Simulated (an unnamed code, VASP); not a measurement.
# MgTl: VASP beside the unnamed code, part 2 of 2

Aim: how closely do two programs agree when they are given the same cell, functional and k mesh? The cell is taken from a series of runs on this material, whose earlier steps may have relaxed, scaled, displaced or heated it; both programs get it as it stands.

VASP 6.6.1 and the unnamed code.

So far: Set-up; VASP: zone-centre phonons, PBEsol.

## (3) the unnamed code: zone-centre phonons, PBEsol

Level of this step: the unnamed code beside VASP: Kohn-Sham DFT, plane waves, PBEsol (unnamed code).

The unnamed code runs on its PAW soft_1 files.

The same cell, functional, mesh and smearing now go to the unnamed code, which takes its cutoff from its data sets.

The input, input.yaml:

```yaml
crystal:
  lattice:
    - [3.6586941259, 0.0, 0.0]
    - [0.0, 3.6586941259, 0.0]
    - [0.0, 0.0, 3.6586941259]
  atoms:
    - { symbol: Mg, position: [0.0, 0.0, 0.0] }
    - { symbol: Tl, position: [0.5, 0.5, 0.5] }
kpoints:
  mp_grid: { grid: [12, 12, 12] }
hamiltonian:
  xc: pbesol
  pseudopotentials: { kind: paw, paw: { folder: soft_1 }, xc_functional: pbe }
scf:
  occupations: { method: methfessel_paxton, width: 0.2 }
output:
  eigenvalues: true
phonons:
  method: dfpt
  qmesh: [4, 4, 4]
  temperatures: { t_max: 1000, t_step: 50 }
  qpath:
    path:
      - [[0.0, 0.0, 0.0], [0.0, 0.5, 0.0], [0.5, 0.5, 0.0], [0.0, 0.0, 0.0], [0.5, 0.5, 0.5], [0.0, 0.5, 0.0]]
      - [[0.5, 0.5, 0.5], [0.5, 0.5, 0.0]]
    npoints: 10
```

Launch:

```sh
dft run input.yaml --threads 4 --pin off --max-ram 10240MiB --backend cpu --events-out ev --progress --plain --runs-dir out
```

Numbers of over 12 decimals in the logs are rounded to 6 here.

Log:

```text
Engine: dft, aarch64-unknown-linux-gnu
Pseudopotentials: kind: paw
Pseudopotential: Mg, paw, valence charge 10, recommended cutoff 420 eV (normal), soft_1/Mg.paw
Pseudopotential: Tl, paw, valence charge 13, recommended cutoff 420 eV (normal), soft_1/Tl.paw
Functional definition: PBEsol
  exchange = pbesol_x
  correlation = pbesol_c
Crystal: 2 atoms, lattice volume = 48.975 Å³
Basis set: ecut = 420 eV, 949 PW (Γ), exchange–correlation on 50×50×50 points (8 copies of the dense FFT grid, shifted against one another)
Bands: 16, of which v1, the nominal top of the filled ones, is band 12 counted from 1 (11 counted from 0)
Symmetry: 48 space group operations
k-points: 84 of 1728
Non-local potential: Mg, projectors of the file, l = 0: 3, l = 1: 2, l = 2: 1
Non-local potential: Tl, projectors of the file, l = 0: 2, l = 1: 2, l = 2: 2, l = 3: 1
PAW form: soft (Blöchl's): semilocal exchange-correlation on the pseudo side does not see the compensation charge
PAW frozen core: Mg, regenerated for the run's functional, and the local potential with it (the file was generated under x = pbe(κ = 0.804, μ = 0.219515), c = pbe(β = 0.066725))
PAW frozen core: Tl, regenerated for the run's functional, and the local potential with it (the file was generated under x = pbe(κ = 0.804, μ = 0.219515), c = pbe(β = 0.066725))
PAW one-centre angular grid: Mg, 110 points (default); XC on 64 Gauss nodes
PAW one-centre angular grid: Tl, 590 points (default); XC on 64 Gauss nodes
Initial density: superposition of atomic densities (chi_scale 0.1, normalization cell, long waves kept (reshape's long-wave potential 0.00 eV rms))
Initial wavefunctions: pseudopotential atomic-orbital guess
Functional: x = pbesol(κ = 0.804, μ = 0.123457), c = pbesol(β = 0.046)
SCF iter   1: F=—  HF=-13209.985743 eV  |F-HF|=—  |Δ(HF+E_count)|=         —  Δρ=2.40e-2  dr2=3.35e-1  ethr=3.10e-3  ⟨swp⟩=5.2  Hψ=6509  notcnv=0
preconditioner: auto → none  [metal: Δε(μ)=0.020 eV  Ē_g=12.991 eV  σ=0.200 eV  W_gap=0.09  n_scr=6 (ndim 8)  ℏωp=20.6 eV  f_vac=0.000  D(μ)=0.60/eV (n_scr^D=0)  sad-step TF]
SCF iter   2: F=—  HF=-13209.903621 eV  |F-HF|=—  |Δ(HF+E_count)|=   8.21e-2  S|Δr|=    0.00e0  Δρ=1.25e-2  dr2=9.08e-2  ethr=1.46e-3  ⟨swp⟩=1.7  Hψ=2281  notcnv=0  defer=3
SCF iter   3: F=—  HF=-13209.885701 eV  |F-HF|=—  |Δ(HF+E_count)|=   1.79e-2  S|Δr|=    0.00e0  Δρ=2.18e-3  dr2=2.30e-3  ethr=3.95e-4  ⟨swp⟩=2.0  Hψ=1862  notcnv=0  defer=5
SCF iter   4: F=—  HF=-13209.885577 eV  |F-HF|=—  |Δ(HF+E_count)|=   1.24e-4  S|Δr|=    0.00e0  Δρ=3.96e-4  dr2=8.75e-5  ethr=9.99e-6  ⟨swp⟩=2.6  Hψ=2418  notcnv=0  defer=22
SCF iter   5: F=—  HF=-13209.885539 eV  |F-HF|=—  |Δ(HF+E_count)|=   3.86e-5  S|Δr|=    0.00e0  Δρ=5.06e-5  dr2=8.07e-7  ethr=3.81e-7  ⟨swp⟩=2.0  Hψ=2283  notcnv=0  defer=22
SCF iter   6: F=—  HF=-13209.885541 eV  |F-HF|=—  |Δ(HF+E_count)|=   2.64e-6  S|Δr|=    0.00e0  Δρ=4.46e-6  dr2=6.38e-9  ethr=3.51e-9  ⟨swp⟩=2.0  Hψ=1962  notcnv=0  defer=22
SCF iter   7: F=—  HF=-13209.885541 eV  |F-HF|=—  |Δ(HF+E_count)|=   7.62e-9  S|Δr|=    0.00e0  Δρ=3.85e-7  dr2=5.86e-11  ethr=2.77e-11  ⟨swp⟩=2.0  Hψ=2295  notcnv=0  defer=22
SCF iter   8: F=-13209.885541 eV  HF=-13209.885541 eV  |F-HF|=5.46e-12  |Δ(HF+E_count)|=  1.33e-10  S|Δr|=    0.00e0  Δρ=1.17e-7  dr2=5.31e-12  ethr=1.00e-12  ⟨swp⟩=7.3  Hψ=5849  notcnv=0
the search or the solves at the SCF's close seem to have found levels that the self-consistency loop had missed (the run counts 1). By its estimate they hold under 1e-12 electrons; where the run keeps them, the occupations were computed again with them
SCF 1 converged in 8 iterations: F = -13209.885541 eV  dr2 = 5.31e-12
  greatest PAW one-centre occupation: 1.000 electrons in one spin orbital (limit 2), on the Mg atom at site 0 (counted from 0), in its partial waves of l = 0
phonons: the bands overlap, so this run is a metal and interpolates without the dipole-dipole term. If the crystal is really an insulator or semiconductor, its LO-TO splitting is missing
NSCF: frozen V_eff on 84 k-points
WARN: eigensolver did not converge in 5 slots of this pass, the one above among them; of largest residual over every band (k=53): 1 band(s) unlocked (lowest unlocked band 15, counted from 0; max residual 3.73e-5 eV among the unlocked bands, 3.73e-5 eV over every band); of lowest unlocked band (k=3): band 15
NSCF: frozen V_eff on 196 k-points
DFPT response loops at q = (0, 0, 0) (fractional): preconditioner auto → Kerker (q_TF=auto, 2.405 Å⁻¹) (partly filled bands, converged f_vac=0.000); β = 1.00, the filter's whole step (`scf.mixing.beta` (0.50) is not read by the response loops under this deck's `scf.mixing.preconditioner`; to damp them name `kerker` or `kerker_dos`, under which they read `scf.mixing.beta`, and type it under 1.00, their step now; both keys bind the ground state too); Broyden in place of MSR1
NSCF: frozen V_eff on 1176 k-points
DFPT response loops at q = (0, 0, 0.25) (fractional): mixed as the last ones told, above
NSCF: frozen V_eff on 686 k-points
DFPT response loops at q = (0, 0, -0.5) (fractional): mixed as the last ones told, above
NSCF: frozen V_eff on 2016 k-points
DFPT response loops at q = (0, 0.25, 0.25) (fractional): mixed as the last ones told, above
NSCF: frozen V_eff on 1176 k-points
DFPT response loops at q = (0, 0.25, -0.5) (fractional): mixed as the last ones told, above
NSCF: frozen V_eff on 686 k-points
DFPT response loops at q = (0, -0.5, -0.5) (fractional): mixed as the last ones told, above
NSCF: frozen V_eff on 1872 k-points
DFPT response loops at q = (0.25, 0.25, 0.25) (fractional): mixed as the last ones told, above
NSCF: frozen V_eff on 2016 k-points
DFPT response loops at q = (0.25, 0.25, -0.5) (fractional): mixed as the last ones told, above
NSCF: frozen V_eff on 1176 k-points
DFPT response loops at q = (0.25, -0.5, -0.5) (fractional): mixed as the last ones told, above
NSCF: frozen V_eff on 392 k-points
DFPT response loops at q = (-0.5, -0.5, -0.5) (fractional): mixed as the last ones told, above
SCF converged after 8 iterations
Stability not checked: this state was not tested for a lower state beside it, because cold or Methfessel-Paxton smearing, or corrected tetrahedra, fill the levels in a way that the test cannot read (fill_not_monotonic; see scf.lower_state_search)
Free energy (F): -13209.885541 eV
Harris-Foulkes:  -13209.885541 eV  (|F-HF|=5.46e-12)
Internal energy: -13209.887468 eV  (E = F + TS)
E sigma→0 (E₀):  -13209.886023 eV
Entropy (-TS):   0.001927 eV (0.963 meV/atom)
Fermi energy:    9.017942 eV
--- Per-component energies (eV) ---
  E_band       = -338.631446
  E_kinetic    = 336.657042
  E_local      = -2469.218972  (includes V_loc(G=0)·N_el)
  E_nonlocal   = 512.000932
  E_hartree    = 861.954452
  E_xc         = -210.748593
  E_vxc        = -157.681332  (∫ρ·V_xc dr)
  E_paw        = -10328.381587  (= ΣΔE_a)
  E_vpaw       = -284.297918  (= ΣTr[D̂ρ^β])
  E_aug_tail   = -0.000179  (compensation charges beyond the density's cutoff)
  E_ewald      = -1912.247759
  E_core_change = 0.097195  (= ΣΔE_core)
  E_smearing   = 0.001927  (= −TS)
  E_closure    = 0.000000  (closes the sum)
  Σ components = -13209.885541   (vs F -13209.885541, Δ=0.00e0)
--- Band table (eV; the first three rows and the last of 84) ---
  k-point 0: bands = [... 8 lower, -2.3357, -0.4407, 11.4405, 11.4405, 11.4405, 12.3030, 14.2665, 14.2665]
  k-point 1: bands = [... 8 lower, -2.3348, -0.3611, 10.2672, 11.5314, 11.5314, 12.8522, 14.3040, 15.0741]
  k-point 2: bands = [... 8 lower, -2.3324, -0.1211, 8.6794, 11.7986, 11.7986, 13.2136, 14.4139, 16.8522]
  k-point 83: bands = [... 8 lower, -2.1430, 5.3202, 8.7874, 8.7874, 8.7874, 11.0857, 11.0857, 11.0857]
--- Phonons (Γ-DFPT): 2 representative perturbations + reference (Σ response iterations 6) ---
  ASR residual: 3.890e-5 → 0.000e0 eV/Å²; symmetrization residual: 4.214e-6 eV/Å²
  ASR residual per site (eV/Å²): 1.78e-5 3.89e-5
  Γ frequencies (cm⁻¹): 0.00 0.00 0.00 140.55 140.55 140.55
--- Phonons (arbitrary-q DFPT): 10 irreducible q on the 4×4×4 mesh ---
  q = [0.0000, 0.0000, 0.0000] (star 1, of the zone-centre solve; hermiticity 5.34e-6, symmetrization 1.95e-12): -0.00 0.00 0.00 140.55 140.55 140.55
  q = [0.0000, 0.0000, 0.2500] (star 6, 4 solved perturbations in 1848 linear systems a pass and spin channel, the states on 588 of 1728 k-point pairs; hermiticity 3.71e-6, symmetrization 3.59e-12): 24.61 24.61 48.48 131.89 131.89 145.97
  q = [0.0000, 0.0000, -0.5000] (star 3, 4 solved perturbations in 1078 linear systems a pass and spin channel, the states on 343 of 1728 k-point pairs; hermiticity 5.45e-14, symmetrization 5.05e-12): 42.20 42.20 68.81 120.92 120.92 160.47
  q = [0.0000, 0.2500, 0.2500] (star 12, 4 solved perturbations in 3108 linear systems a pass and spin channel, the states on 1008 of 1728 k-point pairs; hermiticity 4.95e-6, symmetrization 5.60e-13): 21.83 38.64 57.70 130.24 134.24 152.22
  q = [0.0000, 0.2500, -0.5000] (star 12, 6 solved perturbations on 588 of 1728 k-point pairs; hermiticity 4.00e-6, symmetrization 2.98e-13): 42.49 47.25 48.36 127.15 149.48 157.85
  q = [0.0000, -0.5000, -0.5000] (star 3, 4 solved perturbations in 1078 linear systems a pass and spin channel, the states on 343 of 1728 k-point pairs; hermiticity 5.82e-6, symmetrization 9.29e-13): 28.89 28.89 50.67 131.03 164.50 164.50
  q = [0.2500, 0.2500, 0.2500] (star 8, 2 solved perturbations on 936 of 1728 k-point pairs; hermiticity 1.18e-6, symmetrization 2.45e-12): 37.91 37.91 51.98 144.07 144.07 147.25
  q = [0.2500, 0.2500, -0.5000] (star 12, 4 solved perturbations in 3108 linear systems a pass and spin channel, the states on 1008 of 1728 k-point pairs; hermiticity 6.30e-6, symmetrization 1.45e-12): 38.26 46.66 56.92 130.65 152.78 155.57
  q = [0.2500, -0.5000, -0.5000] (star 6, 4 solved perturbations in 1848 linear systems a pass and spin channel, the states on 588 of 1728 k-point pairs; hermiticity 1.63e-6, symmetrization 2.91e-13): 45.39 45.39 58.31 135.54 156.18 156.18
  q = [-0.5000, -0.5000, -0.5000] (star 1, 2 solved perturbations on 196 of 1728 k-point pairs; hermiticity 1.78e-13, symmetrization 4.81e-12): 57.61 57.61 57.61 137.01 137.01 137.01
  sum rule: each row above includes the acoustic sum rule's correction from the zone centre's row sums; it moved no ω² by more than (0.45 cm⁻¹)²
  mesh force constants: q→R imaginary residual 3.43e-18; ASR residual 3.890e-5 → 0.000e0 eV/Å²; symmetrization residual 2.665e-15 eV/Å²
  interpolated dispersion: 62 rows × 6 modes
  density of states and harmonic sums: on the 20×20×20 q-mesh, interpolated from the force constants of a 4×4×4 supercell (no non-analytic term)
  largest difference from the sums on the solved wave vectors: F 1.66e-2 eV, S 2.06e-5 and C_V 4.01e-6 eV/K
  zero-point energy: 0.034680 eV/cell   skipped modes (ω ≤ 0): 3   left out of the sums: 6.25e-5 of the cell's modes: C_V's classical limit lies that fraction below 3 k_B per atom; for a crystal, a wire or a layer, F and S can be off by more, and a phonons.interpolated_qmesh denser along its periods is the remedy for the sampling
```

It took 5.3 min on 4 threads of Arm Neoverse V1, shared host; peak memory 1.8 GiB.

The column dr2 measures how far the density is from self-consistency, as an energy; F and HF (Harris–Foulkes) agree once it is small.

## (4) Side by side

Known differences besides the potentials themselves: VASP's run holds the zone centre alone; the data sets hold 23 valence electrons in the unnamed code (on its PAW soft_1 files) and 15 in VASP; the cutoff is 420 eV in the unnamed code and 600 eV in VASP; the unnamed code makes its cores anew for this functional, VASP keeps those of its PBE data sets. Total energies have different zeros and are not compared.

Both answers:

```
                  quantity  unnamed  VASP  difference
optical mode 1 to 3 (cm⁻¹)   140.6  140.0     +0.39 %
```

Modes are paired by rising frequency, not by their patterns, so a pair may set unlike modes beside each other; they are those without the splitting of longitudinal modes.

## (5) What came out

```yaml
r_m_s_difference_of_the_optical_zone_centre_modes_each_program_s_sorted_by_frequency_zone_centre_phonons_pbesol: 0.54 cm⁻¹
```

In words: The r.m.s. difference of the optical zone-centre modes, each program's sorted by frequency is 0.54 cm⁻¹ (zone-centre phonons, PBEsol). The data sets hold unlike numbers of valence electrons (23 in the unnamed code and 15 in VASP), so part of the differences may come from the potentials. Such differences can come from data sets, numerical settings and the points named under the comparisons, not from the functional's error against experiment.

[Lines on the potential files, build, host, timing and source positions are cut from VASP's logs without a mark.]

[Logs are printed without paths, hosts, clocks, repeated set-up lines and the standing remarks that a program may print on its own settings, such as how far it seeks lower states.]

[Hosts, paths, dates, database ids (printed as entryN), source tags and the programs' standing remarks are cut or masked in the printed files.]

[VASP runs that did not converge can be left out without a line of their own.]
